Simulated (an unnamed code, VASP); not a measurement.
## Cross-check of Ga14Ge17O55 (amorphous 29Ga2O3-71GeO2 (mol %)) between VASP and the unnamed code

Aim: how closely do two programs agree when they are given the same cell, functional and k mesh? The cell is taken from a series of runs on this material, whose earlier steps may have relaxed, scaled, displaced or heated it; both programs get it as it stands.

Calculated with the unnamed code; plane waves, with VASP 6.6.1 beside it; PBE.

## Step 1: Starting point

The cell holds 86 atoms: 14 Ga, 17 Ge and 55 O. Cell: a = 10.758 Å, b = 10.758 Å, c = 10.758 Å, α = 90.0°, β = 90.0°, γ = 90.0°. As first built, before any earlier steps moved the atoms or strained the cell (in the runner's words): 86 atoms (14 Fe, 17 Ge, 55 O) placed at random at 3.93 g/cm^3, melted at 5000 K for 10 ps at fixed volume with the Morse and Coulomb pair potential with partial charges (Pedone, Malavasi, Menziani, Cormack and Segre, J. Phys. Chem. B 110, 11780 (2006)). Quenched from 5000 K to 300 K at 100 K/ps and fixed volume, held 5 ps, then minimised at fixed cell. Then Fe was replaced by Ga and the cell scaled by 1.006 (the potential has no terms for the new elements, so the cell is a start for a DFT relaxation). The cell carries charge +1.

## Step 2: unnamed code: single point, PBE

The unnamed code runs on its default PAW (the set named soft_2) files.

A single point takes one fixed geometry, so differences don't come from the geometry; what else differs is listed under the comparison.

Contents of input.yaml:

```yaml
crystal:
  lattice:
    - [10.75796, 0.0, 0.0]
    - [0.0, 10.75796, 0.0]
    - [0.0, 0.0, 10.75796]
  atoms:
    - { symbol: Ga, position: [0.02782, 0.92846, 0.87705] }
    - { symbol: Ga, position: [0.09166, 0.20245, 0.5322] }
    - { symbol: Ga, position: [0.78206, 0.08268, 0.89602] }
    - { symbol: Ga, position: [0.96717, 0.15437, 0.09292] }
    - { symbol: Ga, position: [0.89543, 0.11283, 0.36265] }
    - { symbol: Ga, position: [0.11145, 0.31778, 0.2452] }
    - { symbol: Ga, position: [0.09243, 0.92384, 0.33046] }
    - { symbol: Ga, position: [0.05222, 0.24463, 0.83756] }
    - { symbol: Ga, position: [0.48864, 0.40703, 0.18806] }
    - { symbol: Ga, position: [0.61323, 0.70732, 0.30196] }
    - { symbol: Ga, position: [0.05612, 0.59331, 0.16948] }
    - { symbol: Ga, position: [0.84795, 0.80835, 0.37122] }
    - { symbol: Ga, position: [0.86361, 0.87471, 0.11607] }
    - { symbol: Ga, position: [0.27673, 0.49382, 0.01542] }
    - { symbol: Ge, position: [0.2317, 0.81347, 0.07272] }
    - { symbol: Ge, position: [0.57606, 0.53461, 0.93101] }
    - { symbol: Ge, position: [0.36791, 0.53582, 0.7199] }
    - { symbol: Ge, position: [0.37052, 0.76044, 0.50805] }
    - { symbol: Ge, position: [0.66203, 0.14311, 0.18647] }
    - { symbol: Ge, position: [0.77288, 0.50674, 0.28033] }
    - { symbol: Ge, position: [0.66738, 0.81242, 0.87811] }
    - { symbol: Ge, position: [0.34056, 0.34517, 0.45608] }
    - { symbol: Ge, position: [0.34882, 0.07397, 0.57202] }
    - { symbol: Ge, position: [0.46643, 0.9667, 0.02741] }
    - { symbol: Ge, position: [0.78768, 0.32843, 0.53112] }
    - { symbol: Ge, position: [0.27217, 0.20295, 0.02706] }
    - { symbol: Ge, position: [0.62118, 0.14093, 0.69891] }
    - { symbol: Ge, position: [0.81975, 0.88423, 0.66212] }
    - { symbol: Ge, position: [0.09323, 0.63932, 0.45877] }
    - { symbol: Ge, position: [0.96907, 0.48268, 0.69864] }
    - { symbol: Ge, position: [0.859, 0.44177, 0.97959] }
    - { symbol: O, position: [0.02194, 0.78623, 0.4234] }
    - { symbol: O, position: [0.79449, 0.89782, 0.94903] }
    - { symbol: O, position: [0.92147, 0.94856, 0.27491] }
    - { symbol: O, position: [0.65017, 0.25418, 0.58163] }
    - { symbol: O, position: [0.78733, 0.11607, 0.07363] }
    - { symbol: O, position: [0.70968, 0.77445, 0.72514] }
    - { symbol: O, position: [0.65275, 0.19045, 0.85173] }
    - { symbol: O, position: [0.7269, 0.82019, 0.22921] }
    - { symbol: O, position: [0.7967, 0.90028, 0.50407] }
    - { symbol: O, position: [0.26237, 0.52792, 0.84515] }
    - { symbol: O, position: [0.17258, 0.31767, 0.41402] }
    - { symbol: O, position: [0.03968, 0.54139, 0.33789] }
    - { symbol: O, position: [0.967, 0.73471, 0.12699] }
    - { symbol: O, position: [0.12492, 0.43856, 0.11898] }
    - { symbol: O, position: [0.40707, 0.4319, 0.33803] }
    - { symbol: O, position: [0.21226, 0.64892, 0.09649] }
    - { symbol: O, position: [0.95241, 0.23852, 0.24597] }
    - { symbol: O, position: [0.34769, 0.33266, 0.09322] }
    - { symbol: O, position: [0.993, 0.98351, 0.04794] }
    - { symbol: O, position: [0.31673, 0.91927, 0.51629] }
    - { symbol: O, position: [0.17319, 0.85358, 0.92403] }
    - { symbol: O, position: [0.82237, 0.4577, 0.62667] }
    - { symbol: O, position: [0.458, 0.52306, 0.04724] }
    - { symbol: O, position: [0.20856, 0.13274, 0.63736] }
    - { symbol: O, position: [0.76274, 0.37581, 0.37543] }
    - { symbol: O, position: [0.15004, 0.17513, 0.13707] }
    - { symbol: O, position: [0.25204, 0.67051, 0.43331] }
    - { symbol: O, position: [0.5485, 0.02713, 0.15565] }
    - { symbol: O, position: [0.75257, 0.03023, 0.71616] }
    - { symbol: O, position: [0.04341, 0.33295, 0.69053] }
    - { symbol: O, position: [0.94062, 0.29665, 0.97262] }
    - { symbol: O, position: [0.06357, 0.06824, 0.41917] }
    - { symbol: O, position: [0.87372, 0.4988, 0.14136] }
    - { symbol: O, position: [0.55379, 0.93043, 0.89147] }
    - { symbol: O, position: [0.6458, 0.67965, 0.96816] }
    - { symbol: O, position: [0.20792, 0.89289, 0.21515] }
    - { symbol: O, position: [0.70039, 0.42725, 0.94974] }
    - { symbol: O, position: [0.05779, 0.59295, 0.61451] }
    - { symbol: O, position: [0.50441, 0.76058, 0.41536] }
    - { symbol: O, position: [0.20885, 0.2631, 0.89063] }
    - { symbol: O, position: [0.94089, 0.52625, 0.85873] }
    - { symbol: O, position: [0.39804, 0.82404, 0.06747] }
    - { symbol: O, position: [0.96611, 0.86086, 0.73073] }
    - { symbol: O, position: [0.3546, 0.0734, 0.97548] }
    - { symbol: O, position: [0.3844, 0.69009, 0.65758] }
    - { symbol: O, position: [0.77958, 0.6418, 0.37997] }
    - { symbol: O, position: [0.61555, 0.29621, 0.16707] }
    - { symbol: O, position: [0.96186, 0.09588, 0.84469] }
    - { symbol: O, position: [0.33658, 0.41902, 0.60389] }
    - { symbol: O, position: [0.47888, 0.06426, 0.6741] }
    - { symbol: O, position: [0.90962, 0.21484, 0.51433] }
    - { symbol: O, position: [0.72463, 0.11081, 0.33379] }
    - { symbol: O, position: [0.39356, 0.18755, 0.45713] }
    - { symbol: O, position: [0.52179, 0.50731, 0.77966] }
    - { symbol: O, position: [0.61821, 0.54639, 0.22896] }
total_charge: 1
kpoints:
  mp_grid: { grid: [1, 1, 1] }
hamiltonian:
  xc: pbe
scf:
  occupations: { method: fermi_dirac, width: 0.01 }
  lower_state_search: "off"
output:
  forces: true
  stress: true
  populations: true
  dos:
    method: { smearing: { sigma: 0.1 } }
    de: 0.1
    projected: { site_lists: { Ga: [Ga], Ge: [Ge], O: [O] } }
  eigenvalues: true
  write_density: true
  write_potential: true
  volumetric_format: npy
magnetization:
  spin_polarized: true
  initial_magnetization: 1
```

Run with:

```console
$ dft run input.yaml --threads 4 --pin off --max-ram 8192MiB --backend cpu --events-out ev --progress --plain --runs-dir out
```

Numbers of over 12 decimals in the logs are rounded to 6 here.

What it wrote:

```text
Engine: dft, x86_64-unknown-linux-gnu
Pseudopotentials: kind: paw
Pseudopotential: Ga, paw, valence charge 13, recommended cutoff 420 eV (normal), Ga.paw
Pseudopotential: Ge, paw, valence charge 14, recommended cutoff 420 eV (normal), Ge.paw
Pseudopotential: O, paw, valence charge 6, recommended cutoff 420 eV (normal), O.paw
Functional definition: PBE
  parameter kappa = 0.804
  parameter beta = 0.066725
  exchange = pbe_x(kappa = kappa, mu = beta*pi^2/3)
  correlation = pbe_c(beta = beta)
Crystal: 86 atoms, lattice volume = 1245.059 Å³
Basis set: ecut = 420 eV, 24303 PW (Γ), exchange–correlation on 144×144×144 points (8 copies of the dense FFT grid, shifted against one another)
Bands: 461, of which v1, the nominal top of the filled ones, is band 375 counted from 1 (374 counted from 0)
Symmetry: 1 space group operations
Space group: P1 (ITA 1), of the structure as read, at distance tolerance 1.1e-4 Å
Magnetic group: BNS 1.1 (UNI 1), of the structure as read, at distance tolerance 1.1e-4 Å
k-points: 1
Non-local potential: Ga, projectors of the file, l = 0: 2, l = 1: 2, l = 2: 3, l = 3: 1
Non-local potential: Ge, projectors of the file, l = 0: 2, l = 1: 2, l = 2: 3, l = 3: 1
Non-local potential: O, projectors of the file, l = 0: 2, l = 1: 2, l = 2: 1
PAW form: soft (Blöchl's): semilocal exchange-correlation on the pseudo side does not see the compensation charge
PAW one-centre angular grid: Ga, 590 points (default); XC on 64 Gauss nodes
PAW one-centre angular grid: Ge, 590 points (default); XC on 64 Gauss nodes
PAW one-centre angular grid: O, 110 points (default); XC on 64 Gauss nodes
Initial density: superposition of atomic densities (chi_scale 0.1, normalization cell, long waves kept (reshape's long-wave potential 0.78 eV rms))
Starting moments: Σ|m| = 1 μB on 86 of 86 sites
Initial wavefunctions: pseudopotential atomic-orbital guess
Functional: x = pbe(κ = 0.804, μ = 0.219515), c = pbe(β = 0.066725)
SCF iter   1: F=—  HF=-157215.961495 eV  |F-HF|=—  |Δ(HF+E_count)|=         —  Δρ=5.06e-2 (↑4.81e-2 ↓5.06e-2)  dr2=9.32e1  dr2_m=5.33e-1  M=1.000 μB ∫|m|=1.085 μB  β_m=1.00  ethr=3.10e-3  ⟨swp⟩=6.0  Hψ=3426  notcnv=0  defer=67
preconditioner: auto → Resta (q_TF=auto, 2.507 Å⁻¹)  ε∞=3.0  [insulator: Δε(μ)=0.285 eV  Ē_g=20.173 eV  σ=0.010 eV  W_gap=1.00  n_scr=340 (ndim 8)  ℏωp=28.8 eV  f_vac=0.148  D(μ)=0.00/eV (n_scr^D=0)  ε∞_Penn≈3.0]
spin=Collinear: Resta preconditioning applied to the charge; magnetization (m = ρ↑ − ρ↓) channel mixes plain (no charge-response kernel on spin).
SCF iter   2: F=—  HF=-157196.682704 eV  |F-HF|=—  |Δ(HF+E_count)|=         —  Δρ=3.25e-2 (↑3.01e-2 ↓3.25e-2)  dr2=3.53e1  dr2_m=4.23e-1  M=0.146 μB ∫|m|=0.351 μB  β_m=0.30  ethr=3.10e-3  ⟨swp⟩=2.0  Hψ=1545  notcnv=0  defer=159
Mixer restart at iter 2: flushing history
preconditioner: auto → none  [metal: Δε(μ)=0.006 eV  Ē_g=19.779 eV  σ=0.010 eV  W_gap=0.15  n_scr=340 (ndim 8)  ℏωp=28.8 eV  f_vac=0.159  D(μ)=49.01/eV (n_scr^D=388)]
SCF iter   3: F=—  HF=-157190.421809 eV  |F-HF|=—  |Δ(HF+E_count)|=    6.26e0  Δρ=2.26e-2 (↑2.17e-2 ↓2.26e-2)  dr2=1.60e1  dr2_m=2.26e-1  M=0.083 μB ∫|m|=0.258 μB  β_m=0.30  ethr=3.10e-3  ⟨swp⟩=2.5  Hψ=1830  notcnv=0  defer=158
SCF iter   4: F=—  HF=-157189.136289 eV  |F-HF|=—  |Δ(HF+E_count)|=    1.29e0  Δρ=1.76e-2 (↑1.68e-2 ↓1.76e-2)  dr2=1.31e1  dr2_m=1.23e-1  M=0.084 μB ∫|m|=0.222 μB  β_m=0.30  ethr=2.13e-3  ⟨swp⟩=2.0  Hψ=1652  notcnv=0  defer=158
SCF iter   5: F=—  HF=-157188.235965 eV  |F-HF|=—  |Δ(HF+E_count)|=   9.00e-1  Δρ=1.26e-2 (↑1.16e-2 ↓1.26e-2)  dr2=7.52e0  dr2_m=7.13e-2  M=0.129 μB ∫|m|=0.237 μB  β_m=0.30  ethr=1.75e-3  ⟨swp⟩=2.0  Hψ=1612  notcnv=0  defer=158
SCF iter   6: F=—  HF=-157187.573778 eV  |F-HF|=—  |Δ(HF+E_count)|=   6.62e-1  Δρ=1.08e-2 (↑7.72e-3 ↓1.08e-2)  dr2=4.41e0  dr2_m=1.05e-1  M=0.398 μB ∫|m|=0.481 μB  β_m=0.30  ethr=1.00e-3  ⟨swp⟩=4.0  Hψ=1298  notcnv=0  defer=158
SCF iter   7: F=—  HF=-157187.126323 eV  |F-HF|=—  |Δ(HF+E_count)|=   4.47e-1  Δρ=8.00e-3 (↑4.54e-3 ↓8.00e-3)  dr2=2.12e0  dr2_m=1.19e-1  M=0.624 μB ∫|m|=0.693 μB  β_m=0.30  ethr=5.89e-4  ⟨swp⟩=2.0  Hψ=1087  notcnv=0  defer=158
SCF iter   8: F=—  HF=-157187.118939 eV  |F-HF|=—  |Δ(HF+E_count)|=   7.38e-3  Δρ=1.04e-2 (↑3.87e-3 ↓1.04e-2)  dr2=3.80e0  dr2_m=1.62e-1  M=0.590 μB ∫|m|=0.676 μB  β_m=0.30  ethr=2.83e-4  ⟨swp⟩=3.0  Hψ=1260  notcnv=0  defer=158
SCF iter   9: F=—  HF=-157187.187288 eV  |F-HF|=—  |Δ(HF+E_count)|=   6.83e-2  Δρ=1.24e-2 (↑2.69e-3 ↓1.24e-2)  dr2=2.76e0  dr2_m=4.91e-1  M=0.988 μB ∫|m|=1.066 μB  β_m=0.30  ethr=2.83e-4  ⟨swp⟩=2.5  Hψ=1058  notcnv=0  defer=158
SCF iter  10: F=—  HF=-157187.127050 eV  |F-HF|=—  |Δ(HF+E_count)|=   6.02e-2  Δρ=5.73e-3 (↑2.47e-3 ↓5.73e-3)  dr2=7.63e-1  dr2_m=9.46e-2  M=1.000 μB ∫|m|=1.075 μB  β_m=0.30  ethr=2.83e-4  ⟨swp⟩=2.5  Hψ=1173  notcnv=0  defer=158
[...]
k-point 0 ↓: bands = [... 371 lower, 3.6830, 3.7242, 3.7561, 3.9015, 5.7800, 7.2246, 7.6464, 7.7107, ... 82 higher]
--- Löwdin populations: 86 sites ---
  site symbol       q [e]    m [muB]
     0     Ga     11.8963    -0.0071
     1     Ga     11.9346    -0.0002
     2     Ga     11.9666    -0.0023
     3     Ga     11.9725    -0.0052
     4     Ga     11.9518    -0.0033
     5     Ga     11.9232    -0.0003
     6     Ga     11.9014    -0.0016
     7     Ga     11.9393    -0.0014
     8     Ga     11.9243    -0.0011
     9     Ga     11.8577    -0.0033
    10     Ga     11.9714    -0.0079
    11     Ga     11.9380    -0.0042
    12     Ga     11.9630    -0.0155
    13     Ga     11.9195    -0.0003
    14     Ge     12.4329    -0.0040
    15     Ge     12.4056    -0.0002
    16     Ge     12.4129    -0.0000
    17     Ge     12.3849    -0.0001
    18     Ge     12.4184    -0.0062
    19     Ge     12.4224    -0.0012
    20     Ge     12.4268    -0.0005
    21     Ge     12.4344    -0.0002
    22     Ge     12.4017    -0.0001
    23     Ge     12.4093    -0.0005
[...]
78      O      6.6310     0.0807
    79      O      6.7345     0.0002
    80      O      6.7015     0.0003
    81      O      6.6685     0.0003
    82      O      6.6455     0.1150
    83      O      6.7194     0.0004
    84      O      6.7085     0.0000
    85      O      6.6624    -0.0003
  spilling = 0.004442 (of n_electrons = 749.000000)
```

Run time: 63 s. Hardware: 4 threads of AMD EPYC 9R14 (Zen 4), shared host; peak memory 3.1 GiB.

(Continued in part 2 of 2.)

[Lines on the potential files, build, host, timing and source positions are cut from VASP's logs without a mark.]

[Logs are printed without paths, hosts, clocks, repeated set-up lines and the standing remarks that a program may print on its own settings, such as how far it seeks lower states.]

[Hosts, paths, dates, database ids (printed as entryN), source tags and the programs' standing remarks are cut or masked in the printed files.]

[VASP runs that did not converge can be left out without a line of their own.]
